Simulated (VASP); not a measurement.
Write the native input for VASP 6.6.1 that does the following.

* Task: single point
* Functional: PBE
* Potentials or basis: VASP PAW PBE potentials, release 64 (Ag, Te, Ga_d)
* Cutoff: 520 eV
* k mesh: 3 × 3 × 3
* Occupations: methfessel-paxton, width 0.15 eV
* Spin: no spin polarisation
* Dipole correction: no
* Further INCAR settings: ALGO = Fast; EDIFF = 1e-06; NBANDS = 40

The structure of Ga2AgTe4 (a cell with a defect) lies in POSCAR:

```
Ga2AgTe4
1.0
    0.0000000000      6.3158430000      0.0000002600
    6.3158430000      0.0000000000      0.0000002600
    3.1579217500      3.1579217500     -5.9964347400
Ag Te Ga
1 4 2
Direct
    1.0082001072      0.0643536563      0.1340493666
    0.3930089944      0.3727106748      0.7342835185
    0.5631580417      0.1441161181      0.2898707748
    0.8723590497      0.8798951775      0.7333516742
    0.1076710241      0.6104555297      0.2536851067
    0.4981493754      0.5194825530     -0.0210506311
    0.2325765546      0.7296158256      0.5047693140
```

The input as run:

INCAR

```
SYSTEM = Ga2AgTe4
  PREC = Accurate
  ENCUT = 520
  EDIFF = 1E-6
  ISMEAR = 1
  SIGMA = 0.15
  LREAL = .FALSE.
  LASPH = .TRUE.
  NELM = 60
  ALGO = Fast
  ISIF = 2
  LWAVE = .FALSE.
  LCHARG = .TRUE.
  GGA = PE
  LELF = .TRUE.
  LVHAR = .TRUE.
  NBANDS = 40
```

KPOINTS

```
Automatic mesh
0
G
  3 3 3
  0 0 0
```

Potentials or basis: VASP PAW PBE potentials, release 64 (Ag, Te, Ga_d).

Run with:

```console
$ cat potpaw_PBE.64/Ag/POTCAR potpaw_PBE.64/Te/POTCAR potpaw_PBE.64/Ga_d/POTCAR > POTCAR
$ mpirun -np 1 vasp_std > vasp.out
```

Results of the run:

- Pressure: -0.7 GPa
- Largest force: 0.289 eV/Å
- Band gap on the k mesh: none (metal or under the smearing width)

Caveat: the k mesh is coarse (spacing up to 0.37 Å⁻¹), so the values aren't converged.

Run time: 92 s on 1 thread of Intel(R) Xeon(R) 6975P-C (Granite Rapids), on a shared host, peak memory 0.4 GiB.
